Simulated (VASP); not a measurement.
# YTiGe (P4/nmm) in VASP: single point with r2SCAN

Aim: the single point of YTiGe with r2SCAN.

All numbers are computed with VASP 6.6.1; they aren't measurements. Logs are shortened: lines on timing, memory, paths and dates and some standing lists are left out, and cuts for length are marked.

## 1. The structure

The structure is tetragonal, space group P4/nmm (No. 129). Conventional cell: a = 4.079 Å, b = 4.079 Å, c = 7.687 Å, α = 90.00°, β = 90.00°, γ = 90.00°. Around Y (site symmetry 4mm) lie 5 Ge at 2.96 to 3.08 Å and 4 Ti at 3.33 Å. Around Ge (site symmetry 4mm) lie 4 Ti at 2.84 Å and 5 Y at 2.96 to 3.08 Å. Ti (site symmetry -4m2) has 4 Ge at 2.84 Å and 4 Ti at 2.88 Å as nearest neighbours.

## 2. Single point, r2SCAN

The input, POSCAR:

```
YTiGe
1.0
    4.0791923900      0.0000000000      0.0000000000
    0.0000000000      4.0791923900      0.0000000000
    0.0000000000      0.0000000000      7.6868950200
Y Ge Ti
2 2 2
Direct
    0.2500000000      0.2500000000      0.6580000000
    0.7500000000      0.7500000000      0.3420000000
    0.2500000000      0.2500000000      0.2570000000
    0.7500000000      0.7500000000      0.7430000000
    0.7500000000      0.2500000000      0.0000000000
    0.2500000000      0.7500000000      0.0000000000
```

The input, INCAR.step1:

```
PREC = Accurate ; ENCUT = 520
ISMEAR = -1 ; SIGMA = 0.1
LREAL = False ; LASPH = True
NELM = 80 ; NBANDS = 46
GGA = PE ; ALGO = Normal
EDIFF = 1E-4 ; LWAVE = True
LCHARG = False
```

The input, INCAR.step2:

```
PREC = Accurate ; ENCUT = 520
EDIFF = 1E-6 ; ISMEAR = -1
SIGMA = 0.1 ; LREAL = False
LASPH = True ; NELM = 80
ALGO = Normal ; ISIF = 2
LWAVE = False ; LCHARG = False
METAGGA = R2SCAN ; LMIXTAU = True
NBANDS = 46 ; ISTART = 1
```

The input, KPOINTS:

```
Automatic mesh
0
Gamma
  5 5 3
```

Potentials or basis: VASP PAW PBE potentials, release 64 (Y_sv, Ge_d, Ti_sv).

The run is started by

```sh
> cat potpaw_PBE.64/Y_sv/POTCAR potpaw_PBE.64/Ge_d/POTCAR potpaw_PBE.64/Ti_sv/POTCAR > POTCAR
> cp INCAR.step1 INCAR
> mpirun -np 1 vasp_std > vasp.out
> cp INCAR.step2 INCAR
> mpirun -np 1 vasp_std > vasp.out
```

OUTCAR:

```text
PREC = Accurate
   ENCUT = 520
   EDIFF = 1E-6
   ISMEAR = -1
   LREAL = False
   LASPH = True
   NELM = 80
   ISIF = 2
   METAGGA = R2SCAN
   ISTART = 1

 ion  position               nearest neighbor table
   1  0.250  0.250  0.658-   4 2.96   4 2.96   4 2.96   4 2.96   3 3.08   6 3.33   6 3.33   5 3.33
                             5 3.33   2 3.77   2 3.77   2 3.77   2 3.77
   2  0.750  0.750  0.342-   3 2.96   3 2.96   3 2.96   3 2.96   4 3.08   5 3.33   6 3.33   6 3.33
                             5 3.33   1 3.77   1 3.77   1 3.77   1 3.77
   3  0.250  0.250  0.257-   5 2.84   6 2.84   6 2.84   5 2.84   2 2.96   2 2.96   2 2.96   2 2.96
                             1 3.08
   4  0.750  0.750  0.743-   5 2.84   6 2.84   5 2.84   6 2.84   1 2.96   1 2.96   1 2.96   1 2.96
                             2 3.08
   5  0.750  0.250  0.000-   3 2.84   4 2.84   4 2.84   3 2.84   6 2.88   6 2.88   6 2.88   6 2.88
                             1 3.33   2 3.33   2 3.33   1 3.33
   6  0.250  0.750  0.000-   3 2.84   4 2.84   3 2.84   4 2.84   5 2.88   5 2.88   5 2.88   5 2.88
                             2 3.33   1 3.33   2 3.33   1 3.33

  LATTYP: Found a simple tetragonal cell.
 ALAT       =     4.0791923900
 C/A-ratio  =     1.8844159052

  Lattice vectors:

 A1 = (   4.0791923900,   0.0000000000,   0.0000000000)
 A2 = (   0.0000000000,   4.0791923900,   0.0000000000)
 A3 = (   0.0000000000,   0.0000000000,   7.6868950200)

Analysis of symmetry for initial positions (statically):
=====================================================================
 Subroutine PRICEL returns:
 Original cell was already a primitive cell.

 Routine SETGRP: Setting up the symmetry group for a
 simple tetragonal supercell.

 Subroutine GETGRP returns: Found 16 space group operations
 (whereof  4 operations were pure point group operations)
 out of a pool of 16 trial point group operations.

The static configuration has the point symmetry C_2h.
 The point group associated with its full space group is D_4h.

Analysis of symmetry for dynamics (positions and initial velocities):
=====================================================================
 Subroutine PRICEL returns:
 Original cell was already a primitive cell.

 Routine SETGRP: Setting up the symmetry group for a
 simple tetragonal supercell.

 Subroutine GETGRP returns: Found 16 space group operations
 (whereof  4 operations were pure point group operations)
 out of a pool of 16 trial point group operations.

The dynamic configuration has the point symmetry C_2h.
 The point group associated with its full space group is D_4h.

 Subroutine INISYM returns: Found 16 space group operations
 (whereof  4 operations are pure point group operations),
 and found     1 'primitive' translations

----------------------------------------------------------------------------------------

                                     Primitive cell

  volume of cell :     127.9085

  direct lattice vectors                    reciprocal lattice vectors
     4.079192390  0.000000000  0.000000000     0.245146564  0.000000000  0.000000000
     0.000000000  4.079192390  0.000000000     0.000000000  0.245146564  0.000000000
     0.000000000  0.000000000  7.686895020     0.000000000  0.000000000  0.130091539

  length of vectors
     4.079192390  4.079192390  7.686895020     0.245146564  0.245146564  0.130091539

  position of ions in fractional coordinates (direct lattice)
     0.250000000  0.250000000  0.658000000
     0.750000000  0.750000000  0.342000000
     0.250000000  0.250000000  0.257000000
     0.750000000  0.750000000  0.743000000
     0.750000000  0.250000000  0.000000000
     0.250000000  0.750000000  0.000000000

  ion indices of the primitive-cell ions
   primitive index   ion index
                 1           1
                 2           2
                 3           3
                 4           4
                 5           5
                 6           6

----------------------------------------------------------------------------------------

 KPOINTS: Automatic mesh

Automatic generation of k-mesh.
 Grid dimensions read from file:
 generate k-points for:    5    5    3

 Generating k-lattice:

  Cartesian coordinates                     Fractional coordinates (reciprocal lattice)
     0.049029313  0.000000000  0.000000000     0.200000000  0.000000000  0.000000000
     0.000000000  0.049029313  0.000000000     0.000000000  0.200000000  0.000000000
     0.000000000  0.000000000  0.043363846     0.000000000  0.000000000  0.333333333

  Length of vectors
     0.049029313  0.049029313  0.043363846

  Shift w.r.t. Gamma in fractional coordinates (k-lattice)
     0.000000000  0.000000000  0.000000000

 Subroutine IBZKPT returns following result:
 ===========================================

 Found     12 irreducible k-points:

 Following reciprocal coordinates:
            Coordinates               Weight
  0.000000  0.000000  0.000000      1.000000
  0.200000  0.000000  0.000000      4.000000
  0.400000  0.000000  0.000000      4.000000
  0.200000  0.200000  0.000000      4.000000
  0.400000  0.200000  0.000000      8.000000
  0.400000  0.400000  0.000000      4.000000
  0.000000  0.000000  0.333333      2.000000
  0.200000  0.000000  0.333333      8.000000
  0.400000  0.000000  0.333333      8.000000
  0.200000  0.200000  0.333333      8.000000
  0.400000  0.200000  0.333333     16.000000
  0.400000  0.400000  0.333333      8.000000
   k-points           NKPTS =     12   k-points in BZ     NKDIM =     12   number of bands    NBANDS=     46
   number of dos      NEDOS =    301   number of ions     NIONS =      6
   total plane-waves  NPLWV =  54000
   dimension x,y,z NGX =    30 NGY =   30 NGZ =   60
   dimension x,y,z NGXF=    60 NGYF=   60 NGZF=  120
   ions per type =               2   2   2
   NGX,Y,Z   is equivalent  to a cutoff of  12.23, 12.23, 12.98 a.u.
   NGXF,Y,Z  is equivalent  to a cutoff of  24.45, 24.45, 25.95 a.u.
 SYSTEM =  unknown system
   PREC   = accura    normal or accurate (medium, high low for compatibility)
   ISTART =      1    job   : 0-new  1-cont  2-samecut
   ICHARG =      0    charge: 1-file 2-atom 10-const
   ISPIN  =      1    spin polarized calculation?
   LNONCOLLINEAR =      F non collinear calculations
   LSORBIT =      F    spin-orbit coupling
   LASPH  =      T    aspherical Exc in radial PAW
   ENCUT  =  520.0 eV  38.22 Ry    6.18 a.u.   7.58  7.58 14.29*2*pi/ulx,y,z
   NELM   =     80;   NELMIN=  2; NELMDL=  0     # of ELM steps
   EDIFF  = 0.1E-05   stopping-criterion for ELM
   LREAL  =      F    real-space projection
   EDIFFG = 0.1E-04   stopping-criterion for IOM
   NSW    =      0    number of steps for IOM
   IBRION =     -1    ionic relax: 0-MD 1-quasi-New 2-CG
   NFREE  =      0    steps in history (QN), initial steepest desc. (CG)
   ISIF   =      2    stress and relaxation
   ISYM   =      2    0-nonsym 1-usesym 2-fastsym
   POTIM  = 0.5000    time-step for ionic-motion
   TEBEG  =    0.0;   TEEND  =   0.0 temperature during run
   PSTRESS=    0.0 pullay stress
   NELECT =      74.0000    total number of electrons
   NUPDOWN=      -1.0000    fix difference up-down
   EMIN   =  10.00;   EMAX   =-10.00  energy-range for DOS
   EFERMI =   0.00;   METHOD = LEGACY
   ISMEAR =    -1;   SIGMA  =   0.10  broadening in eV -4-tet -1-fermi 0-gaus
   EFERMI_NEDOS =   21; number of points for ismear=-14 and -15
   IALGO  =     38    algorithm
   IMIX   =      4    mixing-type and parameters
     AMIX     =   0.40;   BMIX     =  1.00
     AMIX_MAG =   1.60;   BMIX_MAG =  1.00
  volume/ion in A,a.u.               =      21.32       143.86
  Fermi-wavevector in a.u.,A,eV,Ry     =   1.364119  2.577811 25.318006  1.860821
  Thomas-Fermi vector in A             =   2.490463
   LORBIT       =      0    0 simple, 1 ext, 2 COOP (PROOUT), +10 PAW based schemes
   METAGGA = R2SCAN    functional components
   LHFCALC =     F    Hartree Fock is set to
   AEXX    =    0.0000 exact exchange contribution
   IVDW    =     0    specifies the selected vdW correction
   LEPSILON=     F    determine dielectric tensor
   LRPA    =     F    only Hartree local field effects (RPA)
 non-spin polarized calculation
  energy-cutoff  :      520.00
  volume of cell :      127.91
 maximum number of plane-waves:      3473
 NGX is ok and might be reduce to    30
   NGX = 15   NGY = 15   NGZ = 29

 number of electron      74.0000000 magnetization

 Free energy of the ion-electron system (eV)
  ---------------------------------------------------
  ext. energy  EPLUGINS =         0.00000000
  ---------------------------------------------------
  free energy    TOTEN  =       -98.95573671 eV

  energy without entropy =      -98.77977137  energy(sigma->0) =      -98.86775404

 E-fermi :   5.7126     XC(G=0): -11.6047

 val. band max:        5.6760297868   @ k =   0.0000   0.0000   0.0000
 cond. band min:       5.7379975138   @ k =   0.4000   0.2000   0.0000
 fundamental gap:      0.0619677270
 Fermi energy:         5.7126145649

 k-point     1 :       0.0000    0.0000    0.0000
  band No.  band energies     occupation
      1     -53.4846      2.00000
      2     -53.3930      2.00000
      3     -38.1041      2.00000
      4     -38.0790      2.00000
      5     -28.7855      2.00000
      6     -28.7855      2.00000
[... 38 lines left out ...]
     45       8.4522      0.00000
     46       8.5285      0.00000

 k-point     2 :       0.2000    0.0000    0.0000
  band No.  band energies     occupation
      1     -53.4758      2.00000
      2     -53.4017      2.00000
      3     -38.1000      2.00000
      4     -38.0796      2.00000
      5     -28.7604      2.00000
      6     -28.7570      2.00000
[... 38 lines left out ...]
     45       8.2429      0.00000
     46       8.4391      0.00000

 k-point     3 :       0.4000    0.0000    0.0000
  band No.  band energies     occupation
      1     -53.4527      2.00000
      2     -53.4244      2.00000
      3     -38.0908      2.00000
      4     -38.0831      2.00000
      5     -28.7364      2.00000
      6     -28.7073      2.00000
[... 38 lines left out ...]
     45       8.7811      0.00000
     46       8.9765      0.00000

 k-point     4 :       0.2000    0.2000    0.0000
  band No.  band energies     occupation
      1     -53.4686      2.00000
      2     -53.4086      2.00000
      3     -38.0963      2.00000
      4     -38.0798      2.00000
      5     -28.8044      2.00000
      6     -28.7527      2.00000
[... 332 lines left out ...]
     45       8.6320      0.00000
     46       9.1111      0.00000

 k-point    11 :       0.4000    0.2000    0.3333
  band No.  band energies     occupation
      1     -53.4498      2.00000
      2     -53.4269      2.00000
      3     -38.0885      2.00000
      4     -38.0821      2.00000
      5     -28.7848      2.00000
      6     -28.7332      2.00000
[... 38 lines left out ...]
     45       8.2803      0.00000
     46       8.6552      0.00000

 k-point    12 :       0.4000    0.4000    0.3333
  band No.  band energies     occupation
      1     -53.4425      2.00000
      2     -53.4337      2.00000
      3     -38.0839      2.00000
      4     -38.0815      2.00000
      5     -28.8348      2.00000
      6     -28.8029      2.00000
[... 38 lines left out ...]
     45       8.5575      0.00000
     46       9.2173      0.00000

------------------------ aborting loop because EDIFF is reached ----------------------------------------

  FORCE on cell =-STRESS in cart. coord.  units (eV):
  Direction    XX          YY          ZZ          XY          YZ          ZX
  --------------------------------------------------------------------------------------
  -------------------------------------------------------------------------------------
  Total       -1.2239461     -1.2239461     -1.6892782      0.0000000     -0.0000000     -0.0000000
  in kB      -15.3311078    -15.3311078    -21.1598425      0.0000000     -0.0000000     -0.0000000
  external PRESSURE =     -17.2740194 kB  Pullay stress =       0.0000000 kB

 VOLUME and BASIS-vectors are now :
 -----------------------------------------------------------------------------
  energy-cutoff  :      520.00
  volume of cell :      127.91
      direct lattice vectors                 reciprocal lattice vectors
     4.079192390  0.000000000  0.000000000     0.245146564  0.000000000  0.000000000
     0.000000000  4.079192390  0.000000000     0.000000000  0.245146564  0.000000000
     0.000000000  0.000000000  7.686895020     0.000000000  0.000000000  0.130091539

 POSITION                                       TOTAL-FORCE (eV/Angst)
 -----------------------------------------------------------------------------------
      1.01980      1.01980      5.05798        -0.000000      0.000000      0.057629
      3.05939      3.05939      2.62892        -0.000000      0.000000     -0.057629
      1.01980      1.01980      1.97553         0.000000     -0.000000     -0.710022
      3.05939      3.05939      5.71136        -0.000000     -0.000000      0.710022
      3.05939      1.01980      0.00000         0.000000     -0.000000      0.000000
      1.01980      3.05939      0.00000        -0.000000      0.000000      0.000000
 -----------------------------------------------------------------------------------
    total drift:                                0.000000      0.000000     -0.000000

  FREE ENERGIE OF THE ION-ELECTRON SYSTEM (eV)
  ---------------------------------------------------
  free  energy   TOTEN  =       -98.9557367098 eV

  energy  without entropy=      -98.7797713713  energy(sigma->0) =      -98.86775404
```

Run time: 11 min. Hardware: 1 thread of AMD EPYC 7R43 (Zen 3), shared host; peak memory 0.23 GiB.

Results:

- Free energy: -98.9557 eV
- Pressure: -1.7 GPa
- Largest force: 0.710 eV/Å
- Band gap on the k mesh: none (metal or under the smearing width)

Forces in eV/Å, atoms in the order of the input:
```
Y    0.000  0.000  0.058
Y    0.000  0.000 -0.058
Ge   0.000  0.000 -0.710
Ge   0.000  0.000  0.710
Ti   0.000  0.000  0.000
Ti   0.000  0.000  0.000
```

Stress tensor (GPa, compression positive):
```
-1.53  0.00  0.00
 0.00 -1.53  0.00
 0.00  0.00 -2.12
```

Levels at points of the mesh, in eV from the Fermi level:
```
           k point  band 35  band 36  band 37  band 38  band 39  band 40
(0.00, 0.00, 0.00)    -0.72    -0.36    -0.04    -0.04     1.01     1.63
```

Caveat: the PAW data sets were made with another functional, which shifts forces and pressure a little.
